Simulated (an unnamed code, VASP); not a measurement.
# SnAs in two plane-wave programs

One calculation is typed for both programs; each brings its own data sets. How far apart do they land? The cell is taken from a series of runs on this material, whose earlier steps may have relaxed, scaled, displaced or heated it; both programs get it as it stands.

Method: plane waves, with VASP 6.6.1 beside it; LDA, in the unnamed code.

## (1) Starting point

It takes space group Fm-3m (No. 225, cubic). Conventional cell: a = 5.680 Å, b = 5.680 Å, c = 5.680 Å, α = 90.00°, β = 90.00°, γ = 90.00°. Sn has 6 As at 2.84 Å nearest. Nearest to As lie 6 Sn at 2.84 Å. Farther neighbours are not listed.

Structure file:

```cif
data_structure
_symmetry_space_group_name_H-M 'Fm-3m'
_symmetry_Int_Tables_number 225
_cell_length_a 5.6804
_cell_length_b 5.6804
_cell_length_c 5.6804
_cell_angle_alpha 90.000
_cell_angle_beta 90.000
_cell_angle_gamma 90.000
_cell_volume 183.29
loop_
_atom_site_label
_atom_site_type_symbol
_atom_site_symmetry_multiplicity
_atom_site_Wyckoff_symbol
_atom_site_fract_x
_atom_site_fract_y
_atom_site_fract_z
_atom_site_occupancy
Sn1 Sn 4 b 0.50000 0.00000 0.00000 1
As1 As 4 a 0.00000 0.00000 0.00000 1
```

## (2) VASP: elastic constants, LDA

Elastic constants are differences of stresses under small strains, so they test the stress and the mesh.

Lines of VASP's logs that name or quote its potential files are left out.

INCAR

```
SYSTEM = SnAs
PREC = Accurate
ENCUT = 500
EDIFF = 1E-08
NELM = 120
ISMEAR = 0
SIGMA = 0.1
LREAL = .FALSE.
ALGO = Normal
GGA = PW92
NBANDS = 15
LORBIT = 11
LWAVE = .FALSE.
LCHARG = .FALSE.
ISIF = 3
IBRION = 6
NFREE = 2
POTIM = 0.015
NSW = 1
LASPH = .TRUE.
GGA_COMPAT = .FALSE.
```

POSCAR

```
SnAs
1.0
    0.0000000000      2.8402232647      2.8402232647
    2.8402232647      0.0000000000      2.8402232647
    2.8402232647      2.8402232647      0.0000000000
Sn As
1 1
Direct
    0.5000000000      0.5000000000      0.5000000000
    0.0000000000      0.0000000000      0.0000000000
```

KPOINTS

```
Automatic mesh
0
Gamma
6 6 6
0 0 0
```

The projector-augmented-wave data sets are Sn_d and As (LDA family, release 64).

Launch:

```sh
$ mpirun -np 1 vasp_std
```

Numbers of over 12 decimals in the logs are rounded to 6 here.

Output:

```text
[banner, memory and clock lines left out]
running    1 mpi-ranks, on    1 nodes
 distrk:  each k-point on    1 cores,    1 groups
 distr:  one band on    1 cores,    1 groups

 POSCAR found type information on POSCAR SnAs
 POSCAR found :  2 types and       2 ions
|                                                                             |
|               ----> ADVICE to this user running VASP <----                  |
|                                                                             |
|     You enforced a specific xc type in the INCAR file but a different       |
|     [... a line on the potential file left out ...]
|     I HOPE YOU KNOW WHAT YOU ARE DOING!                                     |
|                                                                             |

 LDA part: xc-table for (Slater(with rela. corr.)+PW92), standard interpolation
 POSCAR, INCAR and KPOINTS ok, starting setup
 FFT: planning ... GRIDC
 FFT: planning ... GRID_SOFT
 FFT: planning ... GRID
 WAVECAR not read
 entering main loop
       N       E                     dE             d eps       ncg     rms          rms(c)
DAV:   1     0.109405350257E+03    0.10941E+03   -0.95134E+03   487   0.162E+03
DAV:   2    -0.177694178801E+01   -0.11118E+03   -0.10863E+03   522   0.365E+02
DAV:   3    -0.994849611763E+01   -0.81716E+01   -0.80872E+01   585   0.828E+01
DAV:   4    -0.101283943501E+02   -0.17990E+00   -0.17981E+00   592   0.136E+01
DAV:   5    -0.101329300425E+02   -0.45357E-02   -0.45357E-02   600   0.216E+00    0.287E+00
DAV:   6    -0.100267250648E+02    0.10620E+00   -0.18196E-01   731   0.433E+00    0.170E+00
DAV:   7    -0.100148211232E+02    0.11904E-01   -0.45008E-02   623   0.155E+00    0.539E-01
DAV:   8    -0.100131153614E+02    0.17058E-02   -0.48996E-03   620   0.803E-01    0.718E-02
DAV:   9    -0.100130384874E+02    0.76874E-04   -0.60421E-04   640   0.293E-01    0.663E-02
DAV:  10    -0.100130343181E+02    0.41693E-05   -0.44781E-05   599   0.504E-02    0.353E-02
DAV:  11    -0.100130307392E+02    0.35789E-05   -0.13040E-05   653   0.349E-02    0.956E-03
DAV:  12    -0.100130307223E+02    0.16907E-07   -0.23469E-06   614   0.185E-02    0.397E-03
DAV:  13    -0.100130307200E+02    0.22542E-08   -0.69912E-08   557   0.225E-03
   1 F= -.10013031E+02 E0= -.10010546E+02  d E =-.496866E-02
[... from here on, the cycles between the ionic steps are left out ...]
   2 F= -.10005391E+02 E0= -.10002555E+02  d E =-.567184E-02
   3 F= -.10009345E+02 E0= -.10007259E+02  d E =-.417158E-02
   9 F= -.10011907E+02 E0= -.10009383E+02  d E =-.504768E-02
  10 F= -.10011907E+02 E0= -.10009383E+02  d E =-.504763E-02
  11 F= -.10011907E+02 E0= -.10009383E+02  d E =-.504770E-02
  12 F= -.10011907E+02 E0= -.10009383E+02  d E =-.504763E-02
  13 F= -.10011907E+02 E0= -.10009383E+02  d E =-.504767E-02
  14 F= -.10012849E+02 E0= -.10010374E+02  d E =-.494875E-02
  15 F= -.10012849E+02 E0= -.10010375E+02  d E =-.494862E-02
  16 F= -.10012847E+02 E0= -.10010373E+02  d E =-.494868E-02
 Finite differences progress:
  Degree of freedom:   8/  8
  Displacement:        1/  2
  Total:              15/ 16
 bond charge predicted
       N       E                     dE             d eps       ncg     rms          rms(c)
DAV:   1    -0.100119287682E+02    0.91830E-03   -0.34784E-01   928   0.235E+00    0.122E-01
DAV:   2    -0.100128971449E+02   -0.96838E-03   -0.11156E-02  1047   0.585E-01    0.460E-02
DAV:   3    -0.100128522952E+02    0.44850E-04   -0.11061E-04  1103   0.721E-02    0.189E-02
DAV:   4    -0.100128474084E+02    0.48868E-05   -0.19516E-05  1068   0.257E-02    0.492E-03
DAV:   5    -0.100128470507E+02    0.35772E-06   -0.24544E-06  1096   0.100E-02    0.926E-04
DAV:   6    -0.100128470671E+02   -0.16404E-07   -0.18216E-07  1129   0.296E-03    0.458E-04
DAV:   7    -0.100128470673E+02   -0.21600E-09   -0.76608E-09   837   0.657E-04
  17 F= -.10012847E+02 E0= -.10010373E+02  d E =-.494882E-02
 Finite differences progress:
  Degree of freedom:   8/  8
  Displacement:        2/  2
  Total:              16/ 16
```

Parts of OUTCAR (step 2):

```text
ion  position               nearest neighbor table
   1  0.500  0.500  0.500-   2 2.84   2 2.84   2 2.84   2 2.84   2 2.84   2 2.84
   2  0.000  0.000  0.000-   1 2.84   1 2.84   1 2.84   1 2.84   1 2.84   1 2.84

  LATTYP: Found a face centered cubic cell.
 ALAT       =     5.6804465294

 Subroutine GETGRP returns: Found 48 space group operations
 (whereof 48 operations were pure point group operations)

The static configuration has the point symmetry O_h .

 Found     16 irreducible k-points:

   k-points           NKPTS =     16   k-points in BZ     NKDIM =     16   number of bands    NBANDS=     15

   dimension x,y,z NGX =    30 NGY =   30 NGZ =   30
   dimension x,y,z NGXF=    60 NGYF=   60 NGZF=   60

   ENCUT  =  500.0 eV  36.75 Ry    6.06 a.u.   7.32  7.32  7.32*2*pi/ulx,y,z

   NELECT =      19.0000    total number of electrons

 k-points in reciprocal lattice and weights: Automatic mesh
   0.00000000  0.00000000  0.00000000       0.005
   0.16666667  0.00000000  0.00000000       0.037
   0.33333333  0.00000000  0.00000000       0.037
   0.50000000  0.00000000  0.00000000       0.019
   0.16666667  0.16666667  0.00000000       0.028
   0.33333333  0.16666667  0.00000000       0.111
   0.50000000  0.16666667  0.00000000       0.111
  -0.33333333  0.16666667  0.00000000       0.111
  -0.16666667  0.16666667  0.00000000       0.056
[...]
-0.33333333  0.33333333  0.16666667       0.111
  -0.33333333  0.50000000  0.16666667       0.056

 average (electrostatic) potential at core
       1 -99.6406       2 -50.8092

 E-fermi :   6.8949

 k-point     1 :       0.0000    0.0000    0.0000
  band No.  band energies     occupation
    ...
      6      -6.1864      2.00000
      7       4.5543      2.00000
      8       6.0601      2.00000
      9       6.0609      2.00000
     10       6.0609      2.00000
     11      12.6890      0.00000
     12      12.6890      0.00000
     13      12.6958      0.00000
     14      13.2740      0.00000
     15      13.2800      0.00000

 k-point     2 :       0.1667    0.0000    0.0000
  band No.  band energies     occupation
    ...
      5     -14.2732      2.00000
      6      -5.8487      2.00000
      7       2.5281      2.00000
      8       6.1075      2.00000
      9       6.1081      2.00000
     10       7.4027      0.00000
     11      11.1635      0.00000
     12      11.1647      0.00000
     13      11.3303      0.00000
     14      13.3221      0.00000
    ...

 k-point     3 :       0.3333    0.0000    0.0000
  band No.  band energies     occupation
    ...
      5     -14.2606      2.00000
      6      -4.9041      2.00000
      7      -0.0099      2.00000
      8       6.3251      2.00000
      9       6.3260      2.00000
     10       8.0074      0.00000
     11       9.3522      0.00000
     12       9.3538      0.00000
     13      10.0882      0.00000
     14      14.7741      0.00000
    ...

  Total       -0.1405982     -0.1489918     -0.1489918      0.0000000      0.0000000      0.0000000
  in kB       -4.9158998     -5.2093736     -5.2093736      0.0000000      0.0000000      0.0000000
  external PRESSURE =      -5.1115490 kB  Pullay stress =       0.0000000 kB

  energy-cutoff  :      500.00
  volume of cell :       45.82
      direct lattice vectors                 reciprocal lattice vectors
     0.000000000  2.840223265  2.840223265    -0.176042499  0.176042499  0.176042499
     2.840223265  0.000000000  2.840223265     0.176042499 -0.176042499  0.176042499
     2.840223265  2.840223265  0.000000000     0.176042499  0.176042499 -0.176042499

 POSITION                                       TOTAL-FORCE (eV/Angst)
 -----------------------------------------------------------------------------------
      2.84022      2.84022      2.84022        -0.024533      0.000000      0.000000
     -0.01500      0.00000      0.00000         0.024533      0.000000      0.000000
 -----------------------------------------------------------------------------------
    total drift:                                0.000012      0.000000      0.000000

  FREE ENERGIE OF THE ION-ELECTRON SYSTEM (eV)
  ---------------------------------------------------
  free  energy   TOTEN  =       -10.0128470673 eV

  energy  without entropy=      -10.0078982457  energy(sigma->0) =      -10.01037266

  SYMMETRIZED ELASTIC MODULI (kBar)
 Direction    XX          YY          ZZ          XY          YZ          ZX
 --------------------------------------------------------------------------------
 XX        1802.7612    224.5750    224.5750      0.0000      0.0000      0.0000
 YY         224.5750   1802.7612    224.5750      0.0000      0.0000      0.0000
 ZZ         224.5750    224.5750   1802.7612     -0.0000      0.0000      0.0000
 XY           0.0000      0.0000     -0.0000    349.7778      0.0000      0.0000
 YZ           0.0000      0.0000      0.0000      0.0000    349.7778      0.0000
 ZX           0.0000      0.0000      0.0000      0.0000      0.0000    349.7778
 --------------------------------------------------------------------------------

 Eigenvectors and eigenvalues of the dynamical matrix
 ----------------------------------------------------

   1 f  =    2.947359 THz    18.518800 2PiTHz   98.313298 cm-1    12.189290 meV
             X         Y         Z           dx          dy          dz
      2.840223  2.840223  2.840223     0.619993   -0.037286   -0.001661
      0.000000  0.000000  0.000000    -0.782303    0.047047    0.002095

   2 f  =    2.947359 THz    18.518800 2PiTHz   98.313298 cm-1    12.189290 meV
             X         Y         Z           dx          dy          dz
      2.840223  2.840223  2.840223     0.035394    0.578602    0.223050
      0.000000  0.000000  0.000000    -0.044660   -0.730076   -0.281443

   3 f  =    2.947359 THz    18.518800 2PiTHz   98.313298 cm-1    12.189290 meV
             X         Y         Z           dx          dy          dz
      2.840223  2.840223  2.840223     0.011843    0.222742   -0.579681
      0.000000  0.000000  0.000000    -0.014943   -0.281054    0.731438

   4 f/i=    0.003468 THz     0.021790 2PiTHz    0.115682 cm-1     0.014343 meV
             X         Y         Z           dx          dy          dz
      2.840223  2.840223  2.840223    -0.067621    0.353176    0.696355
      0.000000  0.000000  0.000000    -0.053591    0.279899    0.551877

   5 f/i=    0.003468 THz     0.021790 2PiTHz    0.115682 cm-1     0.014343 meV
             X         Y         Z           dx          dy          dz
      2.840223  2.840223  2.840223    -0.594967   -0.475939    0.183610
      0.000000  0.000000  0.000000    -0.471525   -0.377192    0.145515

   6 f/i=    0.003468 THz     0.021790 2PiTHz    0.115682 cm-1     0.014343 meV
             X         Y         Z           dx          dy          dz
      2.840223  2.840223  2.840223     0.505626   -0.512801    0.309181
      0.000000  0.000000  0.000000     0.400720   -0.406406    0.245033

 ELASTIC MODULI CONTR FROM IONIC RELAXATION (kBar)
 Direction    XX          YY          ZZ          XY          YZ          ZX
 --------------------------------------------------------------------------------
 XX           0.0000      0.0000      0.0000      0.0000      0.0000      0.0000
 YY           0.0000      0.0000      0.0000      0.0000      0.0000      0.0000
 ZZ           0.0000      0.0000      0.0000      0.0000      0.0000      0.0000
 XY           0.0000      0.0000      0.0000      0.0000      0.0000      0.0000
 YZ           0.0000      0.0000      0.0000      0.0000      0.0000      0.0000
 ZX           0.0000      0.0000      0.0000      0.0000      0.0000      0.0000
 --------------------------------------------------------------------------------

 TOTAL ELASTIC MODULI (kBar)
 Direction    XX          YY          ZZ          XY          YZ          ZX
 --------------------------------------------------------------------------------
 XX        1802.7612    224.5750    224.5750      0.0000      0.0000      0.0000
 YY         224.5750   1802.7612    224.5750      0.0000      0.0000      0.0000
 ZZ         224.5750    224.5750   1802.7612     -0.0000      0.0000      0.0000
 XY           0.0000      0.0000     -0.0000    349.7778      0.0000      0.0000
 YZ           0.0000      0.0000      0.0000      0.0000    349.7778      0.0000
 ZX           0.0000      0.0000      0.0000      0.0000      0.0000    349.7778
 --------------------------------------------------------------------------------

 total charge
# of ion       s       p       d       tot
------------------------------------------
    1        1.241   0.977  10.018  12.237
    2        1.266   1.464   0.036   2.766
--------------------------------------------------
tot          2.507   2.440  10.054  15.002

[... 3 further parts left out ...]
```

CONTCAR:

```
SnAs
   1.00000000000000
     0.0000000000000000    2.8402232647000001    2.8402232647000001
     2.8402232647000001    0.0000000000000000    2.8402232647000001
     2.8402232647000001    2.8402232647000001    0.0000000000000000
  Sn              As
     1     1
Direct
     0.5000000000000000    0.5000000000000000    0.5000000000000000
     0.0026406374784738   -0.0026406374784738   -0.0026406374784738
```

Levels, forces or a CONTCAR printed for this step are those of its last displaced cell, not of the structure at rest.

[end of part 1 of 2]

[Lines on the potential files, build, host, timing and source positions are cut from VASP's logs without a mark.]

[Logs are printed without paths, hosts, clocks, repeated set-up lines and the standing remarks that a program may print on its own settings, such as how far it seeks lower states.]

[Hosts, paths, dates, database ids (printed as entryN), source tags and the programs' standing remarks are cut or masked in the printed files.]

[VASP runs that did not converge can be left out without a line of their own.]
